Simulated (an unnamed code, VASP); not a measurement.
# Cross-check of MgCr2S4 between VASP and the unnamed code, part 2 of 3

One calculation is typed for both programs; each brings its own data sets and cutoff. How far apart do they land? The structure shown is the end of the VASP relaxation below.

VASP 6.6.1 and the unnamed code.

So far: Set-up; VASP: relaxation, LDA.

## Step 3: unnamed code: single point, LDA

Level of this step: the unnamed code beside VASP: Kohn-Sham DFT, plane waves, LDA (unnamed code).

The unnamed code runs on its default PAW (the set named soft_2) files.

The same cell, functional (in two slightly different forms), mesh and smearing now go to the unnamed code, which takes its cutoff from its data sets.

File input.yaml:

```yaml
crystal:
  lattice:
    - [3.50810816, 0.0, 0.0]
    - [-1.75405408, 3.03811079, 0.0]
    - [0.0, 0.0, 23.65810885]
  atoms:
    - { symbol: S, position: [0.66666667, 0.33333333, 0.67411845] }
    - { symbol: S, position: [0.33333333, 0.66666667, 0.56488219] }
    - { symbol: S, position: [0.66666667, 0.33333333, 0.43511781] }
    - { symbol: S, position: [0.33333333, 0.66666667, 0.32588155] }
    - { symbol: Cr, position: [0.0, 0.0, 0.62641734], spin: 3.0 }
    - { symbol: Cr, position: [0.0, 0.0, 0.37358266], spin: 3.0 }
    - { symbol: Mg, position: [0.0, 0.0, 0.5] }
hamiltonian:
  xc: lda
  pseudopotentials: { kind: paw }
magnetization:
  spin_polarized: true
kpoints:
  mp_grid: { grid: [9, 9, 1] }
scf:
  occupations: { method: gaussian, width: 0.05 }
  n_extra_bands: 10
efield:
  axis: 3
  dipole_correction: true
  ramp_width: 0.04
output:
  forces: true
  eigenvalues: true
```

The run is started by

```console
dft run input.yaml --threads 4 --pin off --max-ram 9216MiB --backend cpu --events-out ev --progress --plain --runs-dir out
```

Numbers of over 12 decimals in the logs are rounded to 6 here.

Output:

```text
scf.n_extra_bands = 10 over 31 filled bands (N_el = 62.0): the run solves 41 bands
Engine: dft, aarch64-unknown-linux-gnu
Pseudopotentials: kind: paw
Pseudopotential: S, paw, valence charge 6, recommended cutoff 420 eV (normal), S.paw
Pseudopotential: Cr, paw, valence charge 14, recommended cutoff 420 eV (normal), Cr.paw
Pseudopotential: Mg, paw, valence charge 10, recommended cutoff 420 eV (normal), Mg.paw
Functional definition: SPW92
  exchange = slater_x
  correlation = pw_c
Crystal: 7 atoms, lattice volume = 252.149 Å³
Basis set: ecut = 420 eV, 4897 PW (Γ)
Bands: 41, of which v1, the nominal top of the filled ones, is band 31 counted from 1 (30 counted from 0)
Symmetry: 6 space group operations
k-points: 12 of 81 (time reversal used)
Non-local potential: S, projectors of the file, l = 0: 2, l = 1: 2, l = 2: 2
Non-local potential: Cr, projectors of the file, l = 0: 3, l = 1: 2, l = 2: 3, l = 3: 1
Non-local potential: Mg, projectors of the file, l = 0: 3, l = 1: 2, l = 2: 1
PAW form: soft (Blöchl's): semilocal exchange-correlation on the pseudo side does not see the compensation charge
PAW frozen core: S, regenerated for the run's functional, and the local potential with it (the file was generated under x = pbe(κ = 0.804, μ = 0.219515), c = pbe(β = 0.066725))
PAW frozen core: Cr, regenerated for the run's functional, and the local potential with it (the file was generated under x = pbe(κ = 0.804, μ = 0.219515), c = pbe(β = 0.066725))
PAW frozen core: Mg, regenerated for the run's functional, and the local potential with it (the file was generated under x = pbe(κ = 0.804, μ = 0.219515), c = pbe(β = 0.066725))
PAW one-centre angular grid: S, 110 points (default); XC on 64 Gauss nodes
PAW one-centre angular grid: Cr, 590 points (default); XC on 64 Gauss nodes
PAW one-centre angular grid: Mg, 110 points (default); XC on 64 Gauss nodes
Initial density: superposition of atomic densities (neutral atoms: chi_scale 0, normalization atom)
Starting moments: Σ|m| = 6 μB on 2 of 7 sites
Initial wavefunctions: pseudopotential atomic-orbital guess
Functional: x = slater, c = lda
SCF iter   1: F=—  HF=-12034.663510 eV  |F-HF|=—  |Δ(HF+E_count)|=         —  Δρ=4.17e-2 (↑4.17e-2 ↓3.48e-2)  dr2=1.68e1  dr2_m=2.49e-1  M=6.000 μB ∫|m|=6.119 μB  β_m=1.00  ethr=3.10e-3  p=-0.000 e·Å  D=-2.26e-14 V/Å  ΔV_dip=0.00 eV  dr2_dipole=1.45e-7  V_vac-E_F(+/−)=5.81/5.81 eV  ⟨swp⟩=11.0  Hψ=5174  notcnv=0
Mixer restart at iter 1: flushing history
efield: sawtooth ramp at fractional position 0.9800 (placed from the atoms, in the widest stretch of the axis that holds none; the zero of the levels goes with the place), width 0.0400; the density the first Hamiltonian is built on has a dipole p = -0.000 e·Å; the dipole correction subtracts the counter field D = -2.26e-14 V/Å, which shifts the + side's vacuum level by +0.00 eV against the − side's; the planar-averaged density in the ramp window peaks in size at 5.7e-6 e/Å³
preconditioner: auto → Resta (q_TF=auto, 2.159 Å⁻¹)  ε∞=3.8  [insulator: Δε(μ)=0.248 eV  Ē_g=8.586 eV  σ=0.050 eV  W_gap=1.00  n_scr=46 (ndim 8)  ℏωp=14.4 eV  f_vac=0.513  D(μ)=0.00/eV (n_scr^D=0)  ε∞_Penn≈3.8  vacuum switching on, ρ_ref=5.3e-3 e/Å³]
spin=Collinear: Resta preconditioning applied to the charge; magnetization (m = ρ↑ − ρ↓) channel mixes plain (no charge-response kernel on spin).
SCF iter   2: F=—  HF=-12031.913383 eV  |F-HF|=—  |Δ(HF+E_count)|=    2.75e0  Δρ=1.80e-2 (↑1.19e-2 ↓1.80e-2)  dr2=1.45e0  dr2_m=2.47e-1  M=6.000 μB ∫|m|=6.290 μB  β_m=1.00  ethr=3.10e-3  p=0.000 e·Å  D=3.70e-5 V/Å  ΔV_dip=-0.00 eV  dr2_dipole=9.02e-8  V_vac-E_F(+/−)=6.35/6.36 eV  ⟨swp⟩=3.5  Hψ=2351  notcnv=0  defer=73  κ⁻¹=1.0e0(r=1)
density mixer auto → broyden: gapped, with many states about μ (density of states about μ 0.65 of a free-electron gas's, 46 screened modes)
SCF iter   3: F=—  HF=-12031.386013 eV  |F-HF|=—  |Δ(HF+E_count)|=   5.27e-1  Δρ=6.77e-3 (↑6.77e-3 ↓6.74e-3)  dr2=3.73e-1  dr2_m=3.54e-3  M=6.000 μB ∫|m|=6.397 μB  β_m=1.00  ethr=2.34e-3  p=0.000 e·Å  D=2.14e-6 V/Å  ΔV_dip=-0.00 eV  dr2_dipole=7.26e-12  V_vac-E_F(+/−)=6.27/6.27 eV  ⟨swp⟩=2.3  Hψ=1455  notcnv=0  defer=74  κ⁻¹=3.6e-2(r=2)
SCF iter   4: F=—  HF=-12031.223274 eV  |F-HF|=—  |Δ(HF+E_count)|=   1.63e-1  Δρ=3.66e-3 (↑3.65e-3 ↓3.66e-3)  dr2=1.08e-1  dr2_m=9.56e-4  M=6.000 μB ∫|m|=6.430 μB  β_m=1.00  ethr=6.02e-4  p=0.000 e·Å  D=5.27e-7 V/Å  ΔV_dip=-0.00 eV  dr2_dipole=1.39e-11  V_vac-E_F(+/−)=6.08/6.08 eV  ⟨swp⟩=3.0  Hψ=1650  notcnv=0  defer=74  κ⁻¹=4.0e-3(r=3)
SCF iter   5: F=—  HF=-12031.190136 eV  |F-HF|=—  |Δ(HF+E_count)|=         —  Δρ=1.09e-3 (↑1.09e-3 ↓1.08e-3)  dr2=1.13e-2  dr2_m=4.61e-5  M=6.000 μB ∫|m|=6.453 μB  β_m=1.00  ethr=1.74e-4  p=-0.000 e·Å  D=-1.42e-6 V/Å  ΔV_dip=0.00 eV  dr2_dipole=1.70e-11  V_vac-E_F(+/−)=5.93/5.93 eV  ⟨swp⟩=2.5  Hψ=1653  notcnv=0  defer=74  κ⁻¹=4.0e-3(r=3)
[...]
iter 24 met the thresholds in force, and the SCF goes on: an eigenvalue changes by 9.18 meV, over its tolerance of 1.00 meV (output.eigenvalues, Limitations)
SCF iter  24: F=-12031.197356 eV  HF=-12031.197356 eV  |F-HF|=9.40e-9  |Δ(HF+E_count)|=   1.10e-7  Δρ=9.69e-7 (↑7.21e-7 ↓9.69e-7)  dr2=1.10e-8  dr2_m=1.25e-10  M=0.000 μB ∫|m|=6.408 μB  β_m=0.30  ethr=5.06e-11  p=-0.000 e·Å  D=-4.37e-6 V/Å  ΔV_dip=0.00 eV  dr2_dipole=7.82e-11  V_vac-E_F(+/−)=5.72/5.72 eV  ⟨swp⟩=2.9  Hψ=3078  notcnv=0  κ⁻¹=1.8e-8(r=8)
iter 25 met the thresholds in force, and the SCF goes on: an eigenvalue changes by 3.57 meV, over its tolerance of 1.00 meV (output.eigenvalues, Limitations)
SCF iter  25: F=-12031.197356 eV  HF=-12031.197356 eV  |F-HF|=1.37e-9  |Δ(HF+E_count)|=  9.60e-10  Δρ=4.14e-7 (↑2.10e-7 ↓4.14e-7)  dr2=1.90e-9  dr2_m=3.60e-11  M=0.000 μB ∫|m|=6.408 μB  β_m=1.00  ethr=1.78e-11  p=-0.000 e·Å  D=-3.48e-6 V/Å  ΔV_dip=0.00 eV  dr2_dipole=5.11e-11  V_vac-E_F(+/−)=5.72/5.72 eV  ⟨swp⟩=1.8  Hψ=2302  notcnv=0
Mixer restart at iter 25: flushing history
iter 26 met the thresholds in force, and the SCF goes on: an eigenvalue changes by 6.37 meV, over its tolerance of 1.00 meV (output.eigenvalues, Limitations)
SCF iter  26: F=-12031.197356 eV  HF=-12031.197356 eV  |F-HF|=5.44e-9  |Δ(HF+E_count)|=  5.64e-10  Δρ=4.37e-7 (↑3.45e-7 ↓4.37e-7)  dr2=5.76e-9  dr2_m=1.53e-11  M=0.000 μB ∫|m|=6.408 μB  β_m=1.00  ethr=3.07e-12  p=0.000 e·Å  D=6.82e-7 V/Å  ΔV_dip=-0.00 eV  dr2_dipole=2.76e-11  V_vac-E_F(+/−)=5.72/5.72 eV  ⟨swp⟩=1.0  Hψ=2440  notcnv=0  κ⁻¹=1.0e0(r=1)
iter 27 met the thresholds in force, and the SCF goes on: an eigenvalue changes by 4.25 meV, over its tolerance of 1.00 meV (output.eigenvalues, Limitations)
SCF iter  27: F=-12031.197356 eV  HF=-12031.197356 eV  |F-HF|=2.15e-9  |Δ(HF+E_count)|=  3.95e-10  Δρ=1.43e-7 (↑1.43e-7 ↓1.40e-7)  dr2=2.22e-9  dr2_m=3.78e-12  M=0.000 μB ∫|m|=6.408 μB  β_m=1.00  ethr=3.07e-12  p=0.000 e·Å  D=3.81e-7 V/Å  ΔV_dip=-0.00 eV  dr2_dipole=1.56e-11  V_vac-E_F(+/−)=5.72/5.72 eV  ⟨swp⟩=1.0  Hψ=2367  notcnv=0  κ⁻¹=6.3e-2(r=2)
SCF iter  28: F=-12031.197356 eV  HF=-12031.197356 eV  |F-HF|=5.97e-10  |Δ(HF+E_count)|=  2.07e-10  Δρ=1.35e-7 (↑1.14e-7 ↓1.35e-7)  dr2=5.19e-10  dr2_m=2.47e-12  M=0.000 μB ∫|m|=6.408 μB  ethr=3.07e-12  p=-0.000 e·Å  D=-1.01e-6 V/Å  ΔV_dip=0.00 eV  dr2_dipole=7.70e-11  V_vac-E_F(+/−)=5.72/5.72 eV  ⟨swp⟩=1.0  Hψ=2277  notcnv=0
SCF 1 converged in 28 iterations: F = -12031.197356 eV  dr2 = 5.19e-10
  greatest PAW one-centre occupation: 1.000 electrons in one spin orbital (limit 2), on the Cr atom at site 4 (counted from 0), in its partial waves of l = 0
WARN: the starting moments were not kept: 1 of 2 ended reversed and 1 kept their direction, counting a site from 0.1 μB. The largest reversed, site 5 (counted from 0, in the order of the report's site_moments_mub), started with +3.0 μB and closes at -2.6e0 μB in its sphere. The net magnetisation is 0.0e0 μB in size, at most 0.1 of the 6 μB that the starting moments add up to as vectors. The SCF closed on another magn [...]
this state was not tested for a lower state beside it, because the mixer in use, unlike msr1, does not test its closes by its own steps (another_mixer; see scf.mixing.algorithm and scf.lower_state_search)
SCF converged after 28 iterations
an eigenvalue changed by more than its tolerance at an iteration that met the thresholds in force, so the SCF went on 4 times, its first undamped step at iteration 25: the last check found none over its tolerance
Magnetization: 0.0000 μB (31.0000 up, 31.0000 down)
Absolute magnetization: 6.4078 μB (∫|ρ↑−ρ↓|, with the PAW one-centre terms)
Spin contamination: 3.1054 ħ² per cell (⟨S²⟩ above its minimum at these occupations)
Per-site moments (μB) at R_I (Å): [(-0.050442, 0.956416), (0.025600, 1.028908), (-0.025600, 1.028908), (0.050442, 0.956416), (2.571543, 0.956416), (-2.571542, 0.956416), (1.0292459415064292e-8, 1.048308)]
Free energy (F): -12031.197356 eV
Harris-Foulkes:  -12031.197356 eV  (|F-HF|=5.97e-10)
Internal energy: -12031.197356 eV  (E = F + TS)
E sigma→0 (E₀):  -12031.197356 eV
Fermi energy:    1.352234 eV
Dipole field:    D = 0.000010 V/Å  (p = 0.000013 e·Å, saw-weighted, corrected)
Work function:   Φ+ = 5.7218 eV   Φ− = 5.7220 eV
Levels:          The Fermi level and band energies are counted from a zero that moves with the ramp; work functions are not
--- Per-component energies (eV) ---
  E_band       = -1334.437359
  E_kinetic    = 1193.873813
  E_local      = -49868.872313  (includes V_loc(G=0)·N_el)
  E_nonlocal   = 386.452431
  E_hartree    = 24117.066204
  E_xc         = -691.207854
  E_vxc        = -744.243754  (∫ρ·V_xc dr)
  E_paw        = -4832.593166  (= ΣΔE_a)
  E_vpaw       = -535.779751  (= ΣTr[D̂ρ^β])
  E_aug_tail   = 0.000692  (compensation charges beyond the density's cutoff)
  E_efield     = 0.000000  (sawtooth field / dipole correction)
  E_vefield    = 0.000000  (∫n·V_field dr)
  E_ewald      = 17662.589320
  E_core_change = 1.493519  (= ΣΔE_core)
  E_smearing   = -0.000000  (= −TS)
  E_closure    = 0.000000  (closes the sum)
  Σ components = -12031.197356   (vs F -12031.197356, Δ=0.00e0)
--- Forces (eV/Å), atoms counted from 1 ---
  atom   1  S      0.00000000     0.00000000    -0.01441317
  atom   2  S      0.00000000     0.00000000     0.03122277
  atom   3  S      0.00000000    -0.00000000    -0.03122242
  atom   4  S      0.00000000    -0.00000000     0.01440704
  atom   5  Cr     0.00000000     0.00000000     0.02032482
  atom   6  Cr     0.00000000    -0.00000000    -0.02032546
  atom   7  Mg     0.00000000     0.00000000     0.00000008
  max |Σ_I F_I| component: 6.34e-6 eV/Å
--- Band table (eV; the first three rows and the last of 24) ---
  k-point 0 ↑: bands = [... 27 lower, -0.1842, -0.0080, -0.0080, 0.7129, 1.8924, 1.8924, 2.5036, 3.2627, ... 6 higher]
  k-point 1 ↑: bands = [... 27 lower, -0.3164, 0.0465, 0.1985, 0.9346, 1.9092, 2.1304, 2.7097, 2.7538, ... 6 higher]
  k-point 2 ↑: bands = [... 27 lower, -0.4676, 0.0950, 0.3670, 0.8678, 1.8500, 2.1971, 2.4663, 2.8196, ... 6 higher]
  k-point 11 ↓: bands = [... 27 lower, -0.9840, -0.1055, 0.2342, 0.6276, 1.7725, 2.2608, 2.3186, 2.5424, ... 6 higher]
```

Elapsed: 22 s, on 4 threads of Arm Neoverse V1, shared host; peak memory 0.74 GiB; 82 s of CPU time.

## Step 4: Side by side

Known differences besides the potentials themselves: the two LDA forms differ slightly; the data sets hold 62 valence electrons in the unnamed code (default PAW (the set named soft_2) files) and 38 in VASP; the cutoff is 420 eV in the unnamed code and 300 eV in VASP (PREC = Normal); VASP's log shows a relativistic correction to its local exchange, the unnamed code's none; site moments are counted in spheres of each program's own size. Total energies have different zeros and are not compared.

Compared:

```tsv
quantity	unnamed code	VASP	difference
gap on the k mesh (eV)	0.766	0.634	+0.132
total moment (μB)	0.00	6.00	-6.00
moment on Cr5 (μB)	2.57	2.84	-0.27
moment on Cr6 (μB)	-2.57	2.84	-5.41
moment on S1 (μB)	-0.05	-0.07	+0.01
moment on S4 (μB)	0.05	-0.07	+0.12
```

At this near-relaxed geometry the largest component of a force difference is 37 meV/Å. A gap on the mesh is an upper bound, since the band edges may lie between its points. VASP's last cycles still show a density residual of 2e-03, so its state may not be settled. By their total or site moments the two runs ended in different magnetic states: the unnamed code left the typed order; the other differences may follow from that, so they don't measure the programs' precision.

## Step 5: Other set-ups

Further runs change the set-up of one program: the unnamed code's method, potentials or start, or VASP's data sets, cutoff or form of LDA. The table gives the unnamed code less VASP for each quantity, since a change that brings one quantity closer may part another.

```tsv
run	r.m.s. force difference (meV/Å)	gap on the k mesh (eV)	total moment (μB)
as above	13	0.13	-6.0
a start from the moments at which VASP ended, with the unnamed code's search for lower states switched off	10	0.060	-2.0e-4
cores kept as stored	11	0.13	-6.0
The unnamed code's larger PAW set (cutoff 1070 eV)	13	0.13	-6.0
norm-conserving potentials (cutoff 1279 eV)	13	0.15	-2.0e-4
```

Wall times of the further runs, in the table's order: the unnamed code 14 s, the unnamed code 27 s, the unnamed code 1.7 min and the unnamed code 55 s, on 4 threads of Arm Neoverse V1, shared host.

## Step 6: VASP: band structure, LDA

With cell and atoms fixed, the geometry can't cause a difference; cores, projectors, grids and the points listed under the comparison can.

File INCAR:

```
SYSTEM = MgCr2S4
PREC = Normal
ENCUT = 300
EDIFF = 1E-06
NELM = 120
ISMEAR = 0
SIGMA = 0.05
LREAL = .FALSE.
ALGO = Fast
GGA = CA
NBANDS = 44
ISPIN = 2
MAGMOM = 0 0 0 0 3 3 0
LMAXMIX = 4
LORBIT = 11
LWAVE = .TRUE.
LCHARG = .TRUE.
IDIPOL = 3
LDIPOL = .TRUE.
DIPOL = 0.5 0.5 0.5
LVHAR = .TRUE.
LVACPOTAV = .TRUE.
LELF = .TRUE.
NEDOS = 1500
```

File POSCAR:

```
MgCr2S4
1.0
    3.5081081600      0.0000000000      0.0000000000
   -1.7540540800      3.0381107860      0.0000000000
    0.0000000000      0.0000000000     23.6581088513
S Cr Mg
4 2 1
Direct
    0.6666666670      0.3333333330      0.6741184454
    0.3333333330      0.6666666670      0.5648821919
    0.6666666670      0.3333333330      0.4351178081
    0.3333333330      0.6666666670      0.3258815546
    0.0000000000      0.0000000000      0.6264173434
    0.0000000000      0.0000000000      0.3735826566
    0.0000000000      0.0000000000      0.5000000000
```

File KPOINTS:

```
Automatic mesh
0
Gamma
9 9 1
0 0 0
```

File KPOINTS_OPT:

```
Line mode
14
Line-mode
Reciprocal
  0.00000000   0.00000000   0.00000000 GAMMA
  0.50000000   0.00000000   0.00000000 M

  0.50000000   0.00000000   0.00000000 M
  0.33333333   0.33333333   0.00000000 K

  0.33333333   0.33333333   0.00000000 K
  0.00000000   0.00000000   0.00000000 GAMMA
```

PAW data sets: S, Cr and Mg (LDA family, release 64).

The run is started by

```console
mpirun -np 4 vasp_std
```

Output:

```text
[banner, memory and clock lines left out]
running    4 mpi-ranks, on    1 nodes
[...]
LDA part: xc-table for (Slater(with rela. corr.)+CA(PZ))
 , standard interpolation
 POSCAR, INCAR and KPOINTS ok, starting setup
[...]
entering main loop
       N       E                     dE             d eps       ncg     rms          rms(c)
DAV:   1     0.231966121421E+03    0.23197E+03   -0.94397E+03  2120   0.471E+02
DAV:   2    -0.153310757014E+02   -0.24730E+03   -0.22286E+03  2248   0.146E+02
DAV:   3    -0.494865621138E+02   -0.34155E+02   -0.32953E+02  2792   0.643E+01
DAV:   4    -0.513278297321E+02   -0.18413E+01   -0.18310E+01  3008   0.198E+01
[...]
RMM:  25    -0.469933709136E+02   -0.32863E-05   -0.15605E-07  2107   0.145E-03    0.619E-04
RMM:  26    -0.469933719248E+02   -0.10112E-05   -0.53081E-08  1921   0.105E-03    0.347E-04
RMM:  27    -0.469933723988E+02   -0.47395E-06   -0.23345E-08  1786   0.736E-04
|                                                                             |
[...]
1 F= -.46993372E+02 E0= -.46993372E+02  d E =-.564187E-11  mag=     6.0000
 Start KPOINTS_OPT (optional k-point list driver)
k-point batch [1-12\42]
       N       E                     dE             ncg
DAV:   1     0.704119612877E+03   -0.34662E+04     2112
DAV:   2    -0.215015919525E+04   -0.28543E+04     2324
DAV:   3    -0.253007286001E+04   -0.37991E+03     2704
DAV:   4    -0.254894205974E+04   -0.18869E+02     2768
DAV:   5    -0.254975283036E+04   -0.81077E+00     3040
DAV:   6    -0.254978781395E+04   -0.34984E-01     3056
DAV:   7    -0.254978820534E+04   -0.39139E-03     3104
DAV:   8    -0.254978821608E+04   -0.10741E-04     2888
DAV:   9    -0.254978821620E+04   -0.11533E-06     2072
[...]
k-point batch [37-42\42]
       N       E                     dE             ncg
DAV:   1     0.500627380950E+04   -0.26955E+03     1056
DAV:   2     0.357481671888E+04   -0.14315E+04     1204
DAV:   3     0.338093042217E+04   -0.19389E+03     1340
DAV:   4     0.337090821426E+04   -0.10022E+02     1368
DAV:   5     0.337047737501E+04   -0.43084E+00     1564
DAV:   6     0.337046280443E+04   -0.14571E-01     1488
DAV:   7     0.337046264650E+04   -0.15794E-03     1572
DAV:   8     0.337046264328E+04   -0.32226E-05     1376
DAV:   9     0.337046264321E+04   -0.67587E-07     1000
 writing wavefunctions
```

(Continued in part 3 of 3.)

[Lines on the potential files, build, host, timing and source positions are cut from VASP's logs without a mark.]

[Logs are printed without paths, hosts, clocks, repeated set-up lines and the standing remarks that a program may print on its own settings, such as how far it seeks lower states.]

[Hosts, paths, dates, database ids (printed as entryN), source tags and the programs' standing remarks are cut or masked in the printed files.]
